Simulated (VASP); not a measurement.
# GdZnGe (P-6m2) in VASP: single point with PBEsol

Aim: the single point of GdZnGe with PBEsol.

Program: VASP 6.6.1. These are calculated values, not measurements. Logs are shortened: lines on timing, memory, paths and dates and some standing lists are left out, and cuts for length are marked.

## 1. The cell of the first run

It takes space group P-6m2 (No. 187, hexagonal). Conventional cell: a = 4.144 Å, b = 4.144 Å, c = 4.047 Å, α = 90.00°, β = 90.00°, γ = 120.00°. Gd (site symmetry -6m2) has 6 Ge at 3.13 Å and 6 Zn at 3.13 Å and 8 Gd at 4.05 to 4.14 Å within 4.2 Å. Ge (site symmetry -6m2) has 3 Zn at 2.39 Å and 6 Gd at 3.13 Å within 3.2 Å. Zn (site symmetry -6m2) has 3 Ge at 2.39 Å and 6 Gd at 3.13 Å within 3.2 Å.

## 2. Single point, PBEsol, collinear spin, ferromagnetic start

The input, POSCAR:

```
GdZnGe
1.0
    4.1443686884      0.0000000000      0.0000000000
   -2.0721843442      3.5891285668      0.0000000000
    0.0000000000      0.0000000000      4.0468908447
Gd Ge Zn
1 1 1
Direct
    0.6666666667      0.3333333333      0.0000000000
    0.3333333333      0.6666666667      0.5000000000
    0.0000000000      0.0000000000      0.5000000000
```

The input, INCAR.step1:

```
SYSTEM = GdZnGe
PREC = Accurate ; ENCUT = 520
EDIFF = 1E-7 ; ISMEAR = 0
SIGMA = 0.05 ; LREAL = .FALSE.
LASPH = .TRUE. ; NELM = 150
ALGO = Normal ; ISIF = 2
LWAVE = .FALSE. ; LCHARG = .TRUE.
ISPIN = 2 ; MAGMOM = 7.73 0 0
LMAXMIX = 6 ; GGA = PS
NBANDS = 33
```

The input, KPOINTS.step1:

```
Automatic mesh
0
G
  8 8 8
  0 0 0
```

The input, INCAR.step2:

```
SYSTEM = GdZnGe
PREC = Accurate ; ENCUT = 520
EDIFF = 1E-7 ; ISMEAR = -5
SIGMA = 0.05 ; LREAL = .FALSE.
LASPH = .TRUE. ; NELM = 150
ALGO = Normal ; ISIF = 2
LWAVE = .FALSE. ; LCHARG = .FALSE.
ISPIN = 2 ; MAGMOM = 7.73 0 0
LORBIT = 11 ; LMAXMIX = 6
GGA = PS ; NEDOS = 1001
ICHARG = 11
```

The input, KPOINTS.step2:

```
Automatic mesh
0
G
  12 12 12
  0 0 0
```

Potentials or basis: VASP PAW PBE potentials, release 64 (Gd, Ge_d, Zn).

Started as:

```sh
$ cat potpaw_PBE.64/Gd/POTCAR potpaw_PBE.64/Ge_d/POTCAR potpaw_PBE.64/Zn/POTCAR > POTCAR
$ cp INCAR.step1 INCAR
$ cp KPOINTS.step1 KPOINTS
$ mpirun -np 1 vasp_std > vasp.out
$ cp INCAR.step2 INCAR
$ cp KPOINTS.step2 KPOINTS
$ mpirun -np 1 vasp_std > vasp.out
```

OUTCAR:

```text
SYSTEM = GdZnGe
   PREC = Accurate
   ENCUT = 520
   EDIFF = 1E-7
   ISMEAR = -5
   LREAL = .FALSE.
   LASPH = .TRUE.
   NELM = 150
   ISIF = 2
   ISPIN = 2
   LORBIT = 11
   GGA = PS
   ICHARG = 11

 ion  position               nearest neighbor table
   1  0.667  0.333  0.000-   2 3.13   2 3.13   3 3.13   3 3.13   2 3.13   2 3.13   3 3.13   3 3.13
                             3 3.13   3 3.13   2 3.13   2 3.13
   2  0.333  0.667  0.500-   3 2.39   3 2.39   3 2.39   1 3.13   1 3.13   1 3.13   1 3.13   1 3.13
                             1 3.13
   3  0.000  0.000  0.500-   2 2.39   2 2.39   2 2.39   1 3.13   1 3.13   1 3.13   1 3.13   1 3.13
                             1 3.13

  LATTYP: Found a hexagonal cell.
 ALAT       =     4.1443686884
 C/A-ratio  =     0.9764794469

  Lattice vectors:

 A1 = (   4.1443686884,   0.0000000000,   0.0000000000)
 A2 = (  -2.0721843442,   3.5891285668,   0.0000000000)
 A3 = (   0.0000000000,   0.0000000000,   4.0468908447)

Analysis of symmetry for initial positions (statically):
=====================================================================
 Subroutine PRICEL returns:
 Original cell was already a primitive cell.

 Routine SETGRP: Setting up the symmetry group for a
 hexagonal supercell.

 Subroutine GETGRP returns: Found 12 space group operations
 (whereof 12 operations were pure point group operations)
 out of a pool of 24 trial point group operations.

The static configuration has the point symmetry D_3h.

Analysis of symmetry for dynamics (positions and initial velocities):
=====================================================================
 Subroutine PRICEL returns:
 Original cell was already a primitive cell.

 Routine SETGRP: Setting up the symmetry group for a
 hexagonal supercell.

 Subroutine GETGRP returns: Found 12 space group operations
 (whereof 12 operations were pure point group operations)
 out of a pool of 24 trial point group operations.

The dynamic configuration has the point symmetry D_3h.

Analysis of structural, dynamic, and magnetic symmetry:
=====================================================================
 Subroutine PRICEL returns:
 Original cell was already a primitive cell.

 Routine SETGRP: Setting up the symmetry group for a
 hexagonal supercell.

 Subroutine GETGRP returns: Found 12 space group operations
 (whereof 12 operations were pure point group operations)
 out of a pool of 24 trial point group operations.

The overall configuration has the point symmetry D_3h.

 Subroutine INISYM returns: Found 12 space group operations
 (whereof 12 operations are pure point group operations),
 and found     1 'primitive' translations

----------------------------------------------------------------------------------------

                                     Primitive cell

  volume of cell :      60.1962

  direct lattice vectors                    reciprocal lattice vectors
     4.144368688  0.000000000  0.000000000     0.241291274  0.139309582  0.000000000
    -2.072184344  3.589128567  0.000000000     0.000000000  0.278619164  0.000000000
     0.000000000  0.000000000  4.046890845     0.000000000  0.000000000  0.247103280

  length of vectors
     4.144368688  4.144368688  4.046890845     0.278619164  0.278619164  0.247103280

  position of ions in fractional coordinates (direct lattice)
     0.666666667  0.333333333  0.000000000
     0.333333333  0.666666667  0.500000000
     0.000000000  0.000000000  0.500000000

  ion indices of the primitive-cell ions
   primitive index   ion index
                 1           1
                 2           2
                 3           3

----------------------------------------------------------------------------------------

 KPOINTS: Automatic mesh

Automatic generation of k-mesh.
 Grid dimensions read from file:
 generate k-points for:   12   12   12

 Generating k-lattice:

  Cartesian coordinates                     Fractional coordinates (reciprocal lattice)
     0.020107606  0.011609132  0.000000000     0.083333333 -0.000000000  0.000000000
     0.000000000  0.023218264  0.000000000     0.000000000  0.083333333  0.000000000
     0.000000000  0.000000000  0.020591940     0.000000000  0.000000000  0.083333333

  Length of vectors
     0.023218264  0.023218264  0.020591940

  Shift w.r.t. Gamma in fractional coordinates (k-lattice)
     0.000000000  0.000000000  0.000000000

 TETIRR: Found   1758 inequivalent tetrahedra from    10368

 Subroutine IBZKPT returns following result:
 ===========================================

 Found    133 irreducible k-points:

 Following reciprocal coordinates:
            Coordinates               Weight
  0.000000  0.000000  0.000000      1.000000
  0.083333  0.000000  0.000000      6.000000
  0.166667  0.000000  0.000000      6.000000
  0.250000  0.000000  0.000000      6.000000
  0.333333  0.000000  0.000000      6.000000
  0.416667 -0.000000  0.000000      6.000000
[... 16 lines left out ...]
  0.250000  0.000000  0.083333     12.000000
  0.333333  0.000000  0.083333     12.000000
 [... further k-points ...]
   k-points           NKPTS =    133   k-points in BZ     NKDIM =    133   number of bands    NBANDS=     30
   number of dos      NEDOS =   1001   number of ions     NIONS =      3
   total plane-waves  NPLWV =  30720
   dimension x,y,z NGX =    32 NGY =   32 NGZ =   30
   dimension x,y,z NGXF=    64 NGYF=   64 NGZF=   60
   ions per type =               1   1   1
   NGX,Y,Z   is equivalent  to a cutoff of  12.84, 12.84, 12.32 a.u.
   NGXF,Y,Z  is equivalent  to a cutoff of  25.67, 25.67, 24.65 a.u.
 SYSTEM =  GdZnGe
   PREC   = accura    normal or accurate (medium, high low for compatibility)
   ISTART =      0    job   : 0-new  1-cont  2-samecut
   ICHARG =     11    charge: 1-file 2-atom 10-const
   ISPIN  =      2    spin polarized calculation?
   LNONCOLLINEAR =      F non collinear calculations
   LSORBIT =      F    spin-orbit coupling
   LASPH  =      T    aspherical Exc in radial PAW
   ENCUT  =  520.0 eV  38.22 Ry    6.18 a.u.   7.71  7.71  7.52*2*pi/ulx,y,z
   NELM   =    150;   NELMIN=  2; NELMDL=  0     # of ELM steps
   EDIFF  = 0.1E-06   stopping-criterion for ELM
   LREAL  =      F    real-space projection
   EDIFFG = 0.1E-05   stopping-criterion for IOM
   NSW    =      0    number of steps for IOM
   IBRION =     -1    ionic relax: 0-MD 1-quasi-New 2-CG
   NFREE  =      0    steps in history (QN), initial steepest desc. (CG)
   ISIF   =      2    stress and relaxation
   ISYM   =      2    0-nonsym 1-usesym 2-fastsym
   POTIM  = 0.5000    time-step for ionic-motion
   TEBEG  =    0.0;   TEEND  =   0.0 temperature during run
   PSTRESS=    0.0 pullay stress
   NELECT =      44.0000    total number of electrons
   NUPDOWN=      -1.0000    fix difference up-down
   EMIN   =  10.00;   EMAX   =-10.00  energy-range for DOS
   EFERMI =   0.00;   METHOD = LEGACY
   ISMEAR =    -5;   SIGMA  =   0.05  broadening in eV -4-tet -1-fermi 0-gaus
   EFERMI_NEDOS =   21; number of points for ismear=-14 and -15
   IALGO  =     38    algorithm
   IMIX   =      4    mixing-type and parameters
     AMIX     =   0.40;   BMIX     =  1.00
     AMIX_MAG =   1.60;   BMIX_MAG =  1.00
  volume/ion in A,a.u.               =      20.07       135.41
  Fermi-wavevector in a.u.,A,eV,Ry     =   1.474697  2.786773 29.589010  2.174731
  Thomas-Fermi vector in A             =   2.589437
   LORBIT       =     11    0 simple, 1 ext, 2 COOP (PROOUT), +10 PAW based schemes
   GGA     = PS    functional components
   LHFCALC =     F    Hartree Fock is set to
   AEXX    =    0.0000 exact exchange contribution
   IVDW    =     0    specifies the selected vdW correction
   LEPSILON=     F    determine dielectric tensor
   LRPA    =     F    only Hartree local field effects (RPA)
 spin polarized calculation
 Fermi weights with tetrahedron method with Bloechl corrections
  energy-cutoff  :      520.00
  volume of cell :       60.20
 maximum number of plane-waves:      1641
 NGX is ok and might be reduce to    32

 number of electron      44.0000002 magnetization       7.1531588

 Free energy of the ion-electron system (eV)
  ---------------------------------------------------
  ext. energy  EPLUGINS =         0.00000000
  ---------------------------------------------------
  free energy    TOTEN  =       -20.63786684 eV

  energy without entropy =      -20.63786684  energy(sigma->0) =      -20.63786684

 E-fermi :   4.2835     XC(G=0): -11.3402

 val. band max:        4.5661849699   @ k =   0.0000   0.0000   0.5000
 cond. band min:       4.2446256182   @ k =   0.3333   0.0000   0.1667
 fundamental gap:     -0.3215593516
 Fermi energy:         4.2834703480

 spin component 1

 k-point     1 :       0.0000    0.0000    0.0000
  band No.  band energies     occupation
      1     -40.7098      1.00000
      2     -19.7018      1.00000
      3     -19.7018      1.00000
      4     -19.6485      1.00000
      5     -19.6482      1.00000
      6     -19.6482      1.00000
[... 22 lines left out ...]
     29       7.2850      0.00000
     30       8.3203      0.00000

 k-point     2 :       0.0833    0.0000    0.0000
  band No.  band energies     occupation
      1     -40.7093      1.00000
      2     -19.7017      1.00000
      3     -19.7013      1.00000
      4     -19.6490      1.00000
      5     -19.6482      1.00000
      6     -19.6482      1.00000
[... 22 lines left out ...]
     29       7.4828      0.00000
     30       7.7337      0.00000

 k-point     3 :       0.1667    0.0000    0.0000
  band No.  band energies     occupation
      1     -40.7081      1.00000
      2     -19.7015      1.00000
      3     -19.7000      1.00000
      4     -19.6514      1.00000
      5     -19.6484      1.00000
      6     -19.6477      1.00000
[... 682 lines left out ...]
     29       7.5163      0.00000
     30       8.0122      0.00000

 k-point    24 :       0.3333    0.0000    0.0833
  band No.  band energies     occupation
      1     -40.7045      1.00000
      2     -19.7008      1.00000
      3     -19.6963      1.00000
      4     -19.6576      1.00000
      5     -19.6495      1.00000
      6     -19.6459      1.00000
[... 22 lines left out ...]
     29       7.3957      0.00000
     30       7.8925      0.00000

 [... further k-points ...]

 spin component 2

 k-point     1 :       0.0000    0.0000    0.0000
  band No.  band energies     occupation
      1     -37.5733      1.00000
      2     -19.7046      1.00000
      3     -19.7046      1.00000
      4     -19.6561      1.00000
      5     -19.6553      1.00000
      6     -19.6553      1.00000
[... 22 lines left out ...]
     29       8.2551      0.00000
     30       8.7724      0.00000

 k-point     2 :       0.0833    0.0000    0.0000
  band No.  band energies     occupation
      1     -37.5726      1.00000
      2     -19.7046      1.00000
      3     -19.7042      1.00000
      4     -19.6558      1.00000
      5     -19.6557      1.00000
      6     -19.6553      1.00000
[... 22 lines left out ...]
     29       8.2396      0.00000
     30       8.5219      0.00000

 k-point     3 :       0.1667    0.0000    0.0000
  band No.  band energies     occupation
      1     -37.5709      1.00000
      2     -19.7048      1.00000
      3     -19.7033      1.00000
      4     -19.6568      1.00000
      5     -19.6555      1.00000
      6     -19.6552      1.00000
[... 682 lines left out ...]
     29       8.1209      0.00000
     30       8.8476      0.00000

 k-point    24 :       0.3333    0.0000    0.0833
  band No.  band energies     occupation
      1     -37.5659      1.00000
      2     -19.7053      1.00000
      3     -19.7007      1.00000
      4     -19.6598      1.00000
      5     -19.6562      1.00000
      6     -19.6530      1.00000
[... 22 lines left out ...]
     29       7.9549      0.00000
     30       8.7625      0.00000

 [... further k-points ...]
[... 5 lines left out ...]
  --------------------------------------------------------------------------------------
  -------------------------------------------------------------------------------------
  Total        0.1881934      0.1881934      0.1205134      0.0000000      0.0000000      0.0000000
  in kB        5.0089424      5.0089424      3.2075765      0.0000000      0.0000000      0.0000000
  external PRESSURE =       4.4084871 kB  Pullay stress =       0.0000000 kB

 VOLUME and BASIS-vectors are now :
 -----------------------------------------------------------------------------
  energy-cutoff  :      520.00
  volume of cell :       60.20
      direct lattice vectors                 reciprocal lattice vectors
     4.144368688  0.000000000  0.000000000     0.241291274  0.139309582  0.000000000
    -2.072184344  3.589128567  0.000000000     0.000000000  0.278619164  0.000000000
     0.000000000  0.000000000  4.046890845     0.000000000  0.000000000  0.247103280

 POSITION                                       TOTAL-FORCE (eV/Angst)
 -----------------------------------------------------------------------------------
      2.07218      1.19638      0.00000         0.000000     -0.000000      0.000000
     -0.00000      2.39275      2.02345        -0.000000     -0.000000      0.000000
      0.00000      0.00000      2.02345         0.000000      0.000000      0.000000
 -----------------------------------------------------------------------------------
    total drift:                               -0.000556      0.000321     -0.000000

  FREE ENERGIE OF THE ION-ELECTRON SYSTEM (eV)
  ---------------------------------------------------
  free  energy   TOTEN  =       -20.6378668381 eV

  energy  without entropy=      -20.6378668381  energy(sigma->0) =      -20.63786684

 total charge

# of ion       s       p       d       f       tot
--------------------------------------------------
    1        2.022   5.592   0.551   6.990  15.154
    2        1.104   1.359  10.013   0.000  12.476
    3        0.637   0.624   9.705   0.000  10.966
--------------------------------------------------
tot          3.762   7.576  20.268   6.990  38.595

 magnetization (x)

# of ion       s       p       d       f       tot
--------------------------------------------------
    1       -0.005  -0.072   0.119   6.813   6.856
    2       -0.008  -0.024   0.005   0.000  -0.026
    3       -0.008   0.008   0.006   0.000   0.006
--------------------------------------------------
tot         -0.020  -0.088   0.131   6.813   6.836
```

Run time: 9.3 min. Hardware: 1 thread of AMD EPYC 9R45 (Zen 5), shared host; peak memory 0.49 GiB.

What came out:

* Net moment: 7.15 μB per cell
* Site moments: Gd +6.86; Ge -0.03; Zn +0.01 μB
* Valence electrons inside the program's atomic spheres: Gd 15.15; Ge 12.48; Zn 10.97

Caveat: the PAW data sets were made with another functional, which shifts forces and pressure a little; spin-orbit coupling is left out, which moves the levels of the heavy elements; semilocal functionals describe open f shells poorly, which spoils levels, moments and volumes. The state reached can hang on the start; a lower one may exist.
